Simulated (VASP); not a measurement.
# CuSn6 in VASP: a series of runs

Runs on CuSn6. Level: PBEsol. Tasks: relaxation of the atoms.

Program: VASP 6.6.1. These are calculated values, not measurements. Logs are shortened: lines on timing, memory, paths and dates and some standing lists are left out, and cuts for length are marked.

**1. The cell of the first run**

The cell holds a slab with vacuum, 7 atoms: a = 4.626 Å, b = 4.626 Å, c = 27.177 Å, α = 90.00°, β = 90.00°, γ = 90.00°.

**2. Relaxation of the atoms, PBEsol**

File INCAR:

```
  PREC = Accurate
  ENCUT = 520
  EDIFF = 1E-7
  ISMEAR = 0
  SIGMA = 0.1
  LREAL = F
  LASPH = T
  NELM = 80
  ALGO = Normal
  ISIF = 2
  LWAVE = F
  LCHARG = F
  LDIPOL = T
  IDIPOL = 3
  DIPOL = 0.5 0.5 0.499
  GGA = PS
  IBRION = 2
  NSW = 90
  EDIFFG = -0.03
  KPAR = 4
```

File KPOINTS:

```
Automatic mesh
0
Gamma
  6 6 1
```

File POSCAR:

```
CuSn6
1.0
    4.6255804272      0.0000000000      0.0000000000
    0.0000000000      4.6255804272      0.0000000000
    0.0000000000      0.0000000000     27.1769482175
Sn Cu
6 1
Selective dynamics
Direct
    0.0000000000      0.5000000000      0.3127650659  F F F
    0.0000000000      0.0000000000      0.3729406835  F F F
    0.5000000000      0.0000000000      0.4331163011  F F F
    0.5000000000      0.5000000000      0.4928763090  T T T
    0.0000000000      0.5000000000      0.5536994210  T T T
    0.0000000000      0.0000000000      0.6142312389  T T T
    0.0000000000      0.0000000000      0.7143160600  T T T
```

Potentials or basis: VASP PAW PBE potentials, release 64 (Sn_d, Cu).

Started as:

```console
$ cat potpaw_PBE.64/Sn_d/POTCAR potpaw_PBE.64/Cu/POTCAR > POTCAR
$ mpirun -np 4 vasp_std > vasp.out
```

OUTCAR:

```text
PREC = Accurate
   ENCUT = 520
   EDIFF = 1E-7
   ISMEAR = 0
   LREAL = F
   LASPH = T
   NELM = 80
   ISIF = 2
   GGA = PS
   IBRION = 2
   NSW = 90
   EDIFFG = -0.03

 ion  position               nearest neighbor table
   1  0.000  0.500  0.313-   2 2.83   2 2.83
   2  0.000  0.000  0.373-   1 2.83   1 2.83   3 2.83   3 2.83
   3  0.500  0.000  0.433-   4 2.83   4 2.83   2 2.83   2 2.83
   4  0.500  0.500  0.493-   3 2.83   3 2.83   5 2.84   5 2.84
   5  0.000  0.500  0.554-   6 2.84   6 2.84   4 2.84   4 2.84
   6  0.000  0.000  0.614-   7 2.72   5 2.84   5 2.84
   7  0.000  0.000  0.714-   6 2.72

  LATTYP: Found a simple tetragonal cell.
 ALAT       =     4.6255804272
 C/A-ratio  =     5.8753595674

  Lattice vectors:

 A1 = (   4.6255804272,   0.0000000000,   0.0000000000)
 A2 = (   0.0000000000,   4.6255804272,   0.0000000000)
 A3 = (   0.0000000000,   0.0000000000,  27.1769482175)

Analysis of symmetry for initial positions (statically):
=====================================================================
 Subroutine PRICEL returns:
 Original cell was already a primitive cell.

 Routine SETGRP: Setting up the symmetry group for a
 simple tetragonal supercell.

 Subroutine GETGRP returns: Found  4 space group operations
 (whereof  4 operations were pure point group operations)
 out of a pool of 16 trial point group operations.

The static configuration has the point symmetry C_2v.

Analysis of symmetry for dynamics (positions and initial velocities):
=====================================================================
 Subroutine PRICEL returns:
 Original cell was already a primitive cell.

 Routine SETGRP: Setting up the symmetry group for a
 simple tetragonal supercell.

 Subroutine GETGRP returns: Found  4 space group operations
 (whereof  4 operations were pure point group operations)
 out of a pool of 16 trial point group operations.

The dynamic configuration has the point symmetry C_2v.

Analysis of constrained symmetry for selective dynamics:
=====================================================================
 Subroutine PRICEL returns:
 Original cell was already a primitive cell.

 Routine SETGRP: Setting up the symmetry group for a
 simple tetragonal supercell.

 Subroutine GETGRP returns: Found  4 space group operations
 (whereof  4 operations were pure point group operations)
 out of a pool of 16 trial point group operations.

The constrained configuration has the point symmetry C_2v.

 Subroutine INISYM returns: Found  4 space group operations
 (whereof  4 operations are pure point group operations),
 and found     1 'primitive' translations

----------------------------------------------------------------------------------------

                                     Primitive cell

  volume of cell :     581.4778

  direct lattice vectors                    reciprocal lattice vectors
     4.625580427  0.000000000  0.000000000     0.216189085  0.000000000  0.000000000
     0.000000000  4.625580427  0.000000000     0.000000000  0.216189085  0.000000000
     0.000000000  0.000000000 27.176948218     0.000000000  0.000000000  0.036795890

  length of vectors
     4.625580427  4.625580427 27.176948218     0.216189085  0.216189085  0.036795890

  position of ions in fractional coordinates (direct lattice)
     0.000000000  0.500000000  0.312765066
     0.000000000  0.000000000  0.372940683
     0.500000000  0.000000000  0.433116301
     0.500000000  0.500000000  0.492876309
     0.000000000  0.500000000  0.553699421
     0.000000000  0.000000000  0.614231239
     0.000000000  0.000000000  0.714316060

  ion indices of the primitive-cell ions
   primitive index   ion index
                 1           1
                 2           2
                 3           3
                 4           4
                 5           5
                 6           6
                 7           7

----------------------------------------------------------------------------------------

 KPOINTS: Automatic mesh

Automatic generation of k-mesh.
 Grid dimensions read from file:
 generate k-points for:    6    6    1

 Generating k-lattice:

  Cartesian coordinates                     Fractional coordinates (reciprocal lattice)
     0.036031514  0.000000000  0.000000000     0.166666667  0.000000000  0.000000000
     0.000000000  0.036031514  0.000000000     0.000000000  0.166666667  0.000000000
     0.000000000  0.000000000  0.036795890     0.000000000  0.000000000  1.000000000

  Length of vectors
     0.036031514  0.036031514  0.036795890

  Shift w.r.t. Gamma in fractional coordinates (k-lattice)
     0.000000000  0.000000000  0.000000000

 Subroutine IBZKPT returns following result:
 ===========================================

 Found     16 irreducible k-points:

 Following reciprocal coordinates:
            Coordinates               Weight
  0.000000  0.000000  0.000000      1.000000
  0.166667  0.000000  0.000000      2.000000
  0.000000  0.166667  0.000000      2.000000
  0.333333  0.000000  0.000000      2.000000
  0.000000  0.333333  0.000000      2.000000
  0.500000  0.000000  0.000000      1.000000
[... 8 lines left out ...]
 -0.333333  0.500000  0.000000      2.000000
  0.500000  0.500000  0.000000      1.000000
   k-points           NKPTS =     16   k-points in BZ     NKDIM =     16   number of bands    NBANDS=     57
   number of dos      NEDOS =    301   number of ions     NIONS =      7
   total plane-waves  NPLWV = 272160
   dimension x,y,z NGX =    36 NGY =   36 NGZ =  210
   dimension x,y,z NGXF=    72 NGYF=   72 NGZF=  420
   ions per type =               6   1
   NGX,Y,Z   is equivalent  to a cutoff of  12.94, 12.94, 12.85 a.u.
   NGXF,Y,Z  is equivalent  to a cutoff of  25.88, 25.88, 25.69 a.u.
 SYSTEM =  unknown system
   PREC   = accura    normal or accurate (medium, high low for compatibility)
   ISTART =      0    job   : 0-new  1-cont  2-samecut
   ICHARG =      2    charge: 1-file 2-atom 10-const
   ISPIN  =      1    spin polarized calculation?
   LNONCOLLINEAR =      F non collinear calculations
   LSORBIT =      F    spin-orbit coupling
   LASPH  =      T    aspherical Exc in radial PAW
   ENCUT  =  520.0 eV  38.22 Ry    6.18 a.u.   8.60  8.60 50.53*2*pi/ulx,y,z
   NELM   =     80;   NELMIN=  2; NELMDL= -5     # of ELM steps
   EDIFF  = 0.1E-06   stopping-criterion for ELM
   LREAL  =      F    real-space projection
   EDIFFG = -.3E-01   stopping-criterion for IOM
   NSW    =     90    number of steps for IOM
   IBRION =      2    ionic relax: 0-MD 1-quasi-New 2-CG
   NFREE  =      1    steps in history (QN), initial steepest desc. (CG)
   ISIF   =      2    stress and relaxation
   ISYM   =      2    0-nonsym 1-usesym 2-fastsym
   POTIM  = 0.5000    time-step for ionic-motion
   TEBEG  =    0.0;   TEEND  =   0.0 temperature during run
   PSTRESS=    0.0 pullay stress
   NELECT =      95.0000    total number of electrons
   NUPDOWN=      -1.0000    fix difference up-down
   EMIN   =  10.00;   EMAX   =-10.00  energy-range for DOS
   EFERMI =   0.00;   METHOD = LEGACY
   ISMEAR =     0;   SIGMA  =   0.10  broadening in eV -4-tet -1-fermi 0-gaus
   EFERMI_NEDOS =   21; number of points for ismear=-14 and -15
   IALGO  =     38    algorithm
   IMIX   =      4    mixing-type and parameters
     AMIX     =   0.40;   BMIX     =  1.00
     AMIX_MAG =   1.60;   BMIX_MAG =  1.00
  volume/ion in A,a.u.               =      83.07       560.57
  Fermi-wavevector in a.u.,A,eV,Ry     =   0.894963  1.691234 10.897701  0.800958
  Thomas-Fermi vector in A             =   2.017234
   LORBIT       =      0    0 simple, 1 ext, 2 COOP (PROOUT), +10 PAW based schemes
   GGA     = PS    functional components
   LHFCALC =     F    Hartree Fock is set to
   AEXX    =    0.0000 exact exchange contribution
   IVDW    =     0    specifies the selected vdW correction
   LEPSILON=     F    determine dielectric tensor
   LRPA    =     F    only Hartree local field effects (RPA)
 conjugate gradient relaxation of ions
 non-spin polarized calculation
 Gauss-broadening in eV      SIGMA  =   0.10
  energy-cutoff  :      520.00
  volume of cell :      581.48
 maximum number of plane-waves:     15714
 NGX is ok and might be reduce to    36
   NGX = 17   NGY = 17   NGZ =101

 dipolmoment           0.000000      0.000000      0.302457 electrons x Angstroem

--------------------------------------- Ionic step        1  -------------------------------------------

 number of electron      94.9999954 magnetization

 Free energy of the ion-electron system (eV)
  ---------------------------------------------------
  ext. energy  EPLUGINS =         0.00000000
  ---------------------------------------------------
  free energy    TOTEN  =       -24.82645116 eV

  energy without entropy =      -24.80230882  energy(sigma->0) =      -24.81437999

------------------------ aborting loop because EDIFF is reached ----------------------------------------

  FORCE on cell =-STRESS in cart. coord.  units (eV):
  Direction    XX          YY          ZZ          XY          YZ          ZX
  --------------------------------------------------------------------------------------
  -------------------------------------------------------------------------------------
  Total       -2.5817586     -0.0157011     -3.8941212      0.0000000      0.0000000      0.0000000
  in kB       -7.1136591     -0.0432621    -10.7296829      0.0000000      0.0000000      0.0000000
  external PRESSURE =      -5.9622013 kB  Pullay stress =       0.0000000 kB
[... 104 lines left out ...]
  FREE ENERGIE OF THE ION-ELECTRON SYSTEM (eV)
  ---------------------------------------------------
  free  energy   TOTEN  =       -25.0542580652 eV

  energy  without entropy=      -25.0302093172  energy(sigma->0) =      -25.04223369

[... ionic steps 4 to 17 ...]

--------------------------------------- Ionic step       18  -------------------------------------------

 number of electron      94.9999959 magnetization

------------------------ aborting loop because EDIFF is reached ----------------------------------------

  FORCE on cell =-STRESS in cart. coord.  units (eV):
  Direction    XX          YY          ZZ          XY          YZ          ZX
  --------------------------------------------------------------------------------------
  -------------------------------------------------------------------------------------
  Total       -2.7303478      0.6720362      0.2363151      0.0000000      0.0000000      0.0000000
  in kB       -7.5230751      1.8516978      0.6511318      0.0000000      0.0000000      0.0000000
  external PRESSURE =      -1.6734152 kB  Pullay stress =       0.0000000 kB
[... 67 lines left out ...]
  energy  without entropy=      -25.0994619785  energy(sigma->0) =      -25.11103666

--------------------------------------- Ionic step       20  -------------------------------------------

 number of electron      94.9999961 magnetization

 dipolmoment           0.000000      0.000000     -0.160697 electrons x Angstroem

 Free energy of the ion-electron system (eV)
  ---------------------------------------------------
  ext. energy  EPLUGINS =         0.00000000
  ---------------------------------------------------
  free energy    TOTEN  =       -25.12270023 eV

  energy without entropy =      -25.09960867  energy(sigma->0) =      -25.11115445

 E-fermi :  -0.5551     XC(G=0):  -4.2806

 val. band max:       -0.5741301167   @ k =   0.1667   0.1667   0.0000
 cond. band min:      -0.5441791839   @ k =   0.5000   0.1667   0.0000
 fundamental gap:      0.0299509327
 Fermi energy:        -0.5551305645

 k-point     1 :       0.0000    0.0000    0.0000
  band No.  band energies     occupation
      1     -22.0386      2.00000
      2     -21.9957      2.00000
      3     -21.9905      2.00000
      4     -21.9286      2.00000
      5     -21.9150      2.00000
      6     -21.9124      2.00000
[... 949 lines left out ...]
     56       2.7284      0.00000
     57       3.7851      0.00000

------------------------ aborting loop because EDIFF is reached ----------------------------------------

 vacuum level on the upper side and lower side of the slab       (xc-potential included)        -0.702         0.651

  FORCE on cell =-STRESS in cart. coord.  units (eV):
  Direction    XX          YY          ZZ          XY          YZ          ZX
  --------------------------------------------------------------------------------------
  -------------------------------------------------------------------------------------
  Total       -2.7080669      0.6468684      0.2777403      0.0000000      0.0000000      0.0000000
  in kB       -7.4616834      1.7823516      0.7652730      0.0000000      0.0000000      0.0000000
  external PRESSURE =      -1.6380196 kB  Pullay stress =       0.0000000 kB

 VOLUME and BASIS-vectors are now :
 -----------------------------------------------------------------------------
  energy-cutoff  :      520.00
  volume of cell :      581.48
      direct lattice vectors                 reciprocal lattice vectors
     4.625580427  0.000000000  0.000000000     0.216189085  0.000000000  0.000000000
     0.000000000  4.625580427  0.000000000     0.000000000  0.216189085  0.000000000
     0.000000000  0.000000000 27.176948218     0.000000000  0.000000000  0.036795890
[... 13 lines left out ...]
  FREE ENERGIE OF THE ION-ELECTRON SYSTEM (eV)
  ---------------------------------------------------
  free  energy   TOTEN  =       -25.1227002295 eV

  energy  without entropy=      -25.0996086743  energy(sigma->0) =      -25.11115445

 reached required accuracy - stopping structural energy minimisation

 vacuum level on the upper side and lower side of the slab         2.752         4.128
```

It took 34 min on 4 MPI ranks of Intel Xeon 6975P-C (Granite Rapids), shared host; peak memory 0.94 GiB.

What came out:

```yaml
Free_energy: -25.1227 eV
Energy_gained_by_relaxing: 42.3 meV/atom
Ionic_steps: 20
Band_gap_on_the_k_mesh: zero (an odd number of electrons rules out a gap without spin polarisation)
```

The path:
| step | energy change (eV) | largest force on free atoms (eV/Å) | pressure (GPa) |
| --- | --- | --- | --- |
| 1 | 0.0000 | 1.3324 | -0.60 |
| 2 | -0.1236 | 1.1047 | -0.60 |
| 3 | -0.2278 | 0.6642 | -0.47 |
| 4 | -0.2293 | 0.4608 | -0.50 |
| 5 | -0.2296 | 0.4792 | -0.49 |
| 6 | -0.2581 | 0.3590 | -0.45 |
| 7 | -0.2743 | 0.1884 | -0.39 |
| 8 | -0.2798 | 0.1227 | -0.39 |
| 9 | -0.2806 | 0.1475 | -0.39 |
| 10 | -0.2828 | 0.1049 | -0.36 |
| 11 | -0.2830 | 0.1546 | -0.35 |
| 12 | -0.2848 | 0.1457 | -0.34 |
| 13 | -0.2894 | 0.1179 | -0.30 |
| 14 | -0.2949 | 0.0634 | -0.21 |
| 15 | -0.2899 | 0.1844 | -0.03 |
| 16 | -0.2956 | 0.0736 | -0.17 |
| 17 | -0.2961 | 0.0616 | -0.17 |
| 18 | -0.2962 | 0.0303 | -0.17 |
| 19 | -0.2962 | 0.0400 | -0.16 |
| 20 | -0.2962 | 0.0110 | -0.16 |

Final structure:
```
Sn Cu
1.0
     4.62558    0.00000    0.00000
     0.00000    4.62558    0.00000
     0.00000    0.00000   27.17695
Sn Cu
6 1
Direct
  0.00000 0.50000 0.31277
  0.00000 0.00000 0.37294
  0.50000 0.00000 0.43312
  0.50000 0.50000 0.49299
  0.00000 0.50000 0.55439
  0.00000 0.00000 0.61141
  0.00000 0.00000 0.69947
```

Levels at points of the mesh, in eV from the Fermi level:
```tsv
k point	band 45	band 46	band 47	band 48	band 49	band 50
(0.00, 0.00, 0.00)	-0.96	-0.83	-0.11	0.80	1.10	1.21
(0.50, 0.00, 0.00)	-0.94	-0.86	-0.52	-0.49	0.23	0.72
(0.00, 0.50, 0.00)	-0.89	-0.72	-0.67	0.56	0.98	1.40
(0.50, 0.50, 0.00)	-1.73	-1.45	-0.63	-0.43	-0.25	1.11
```

Caveat: the PAW data sets were made with another functional, which shifts forces and pressure a little; spin-orbit coupling is left out, which moves the levels of the heavy elements.

**3. Relaxation of the atoms, PBEsol**

File INCAR:

```
ALGO = Normal
DIPOL = 0.5 0.5 0.492
EDIFF = 1E-6
EDIFFG = -0.03
ENCUT = 520
GGA = PS
IBRION = 2
IDIPOL = 3
ISIF = 2
ISMEAR = 0
KPAR = 4
LASPH = T
LCHARG = F
LDIPOL = T
LREAL = F
LWAVE = F
NELM = 60
NSW = 90
PREC = Accurate
SIGMA = 0.1
```

File KPOINTS:

```
k-points
0
Gamma
  6 6 1
```

POSCAR, as its differences from that of step 2:

```diff
@@ -15,2 +15,2 @@
     0.0000000000      0.0000000000      0.6142312389  T T T
-    0.0000000000      0.0000000000      0.7143160600  T T T
+    0.5000000000      0.0000000000      0.6664814029  T T T
```

Potentials or basis: VASP PAW PBE potentials, release 64 (Sn_d, Cu).

Started as:

```console
$ cat potpaw_PBE.64/Sn_d/POTCAR potpaw_PBE.64/Cu/POTCAR > POTCAR
$ mpirun -np 4 vasp_std > vasp.out
```

Wall time 35 min (4 MPI ranks of Intel Xeon 6975P-C (Granite Rapids), shared host); peak memory 0.92 GiB.

It converged, with:

```
Free energy               : -26.3487 eV
Energy gained by relaxing : 27.9 meV/atom
Ionic steps               : 20
Band gap on the k mesh    : zero (an odd number of electrons rules out a gap without spin polarisation)
```

Step by step:
```csv
step,energy change (eV),largest force on free atoms (eV/Å),pressure (GPa)
1,0.0000,0.9253,-0.63
2,-0.0658,0.7446,-0.64
3,-0.1357,0.3996,-0.61
4,-0.1384,0.4284,-0.59
5,-0.1584,0.2418,-0.58
6,-0.1747,0.1921,-0.52
7,-0.1801,0.1071,-0.49
8,-0.1811,0.0780,-0.48
9,-0.1829,0.0729,-0.46
10,-0.1867,0.1032,-0.41
11,-0.1876,0.2242,-0.35
12,-0.1883,0.1640,-0.38
13,-0.1893,0.1518,-0.37
14,-0.1918,0.1239,-0.34
15,-0.1941,0.0863,-0.30
16,-0.1942,0.0989,-0.28
17,-0.1948,0.0616,-0.27
18,-0.1950,0.0385,-0.27
19,-0.1952,0.0377,-0.26
20,-0.1952,0.0278,-0.26
```

Final structure:
```cif
data_structure
_symmetry_space_group_name_H-M 'P 1'
_symmetry_Int_Tables_number 1
_cell_length_a 4.6256
_cell_length_b 4.6256
_cell_length_c 27.1769
_cell_angle_alpha 90.000
_cell_angle_beta 90.000
_cell_angle_gamma 90.000
_cell_volume 581.48
loop_
_atom_site_label
_atom_site_type_symbol
_atom_site_fract_x
_atom_site_fract_y
_atom_site_fract_z
_atom_site_occupancy
Sn1 Sn 0.00000 0.50000 0.31277 1
Sn2 Sn 0.00000 0.00000 0.37294 1
Sn3 Sn 0.50000 0.00000 0.43312 1
Sn4 Sn 0.50000 0.50000 0.49298 1
Sn5 Sn 0.00000 0.50000 0.55313 1
Sn6 Sn 0.00000 0.00000 0.61333 1
Cu1 Cu 0.50000 0.00000 0.65031 1
```

Levels at points of the mesh, in eV from the Fermi level:
```csv
k point,band 45,band 46,band 47,band 48,band 49,band 50
"(0.00, 0.00, 0.00)",-0.69,-0.01,-0.01,0.93,1.08,1.37
"(0.50, 0.00, 0.00)",-0.77,-0.58,-0.27,-0.16,0.09,1.51
"(0.00, 0.50, 0.00)",-0.72,-0.68,-0.66,1.05,1.08,1.08
"(0.50, 0.50, 0.00)",-1.54,-1.39,-1.12,-0.66,-0.31,1.84
```

Caveat: the PAW data sets were made with another functional, which shifts forces and pressure a little; spin-orbit coupling is left out, which moves the levels of the heavy elements.

The gap in the log of VASP goes by the Fermi energy; the results here count the filled bands.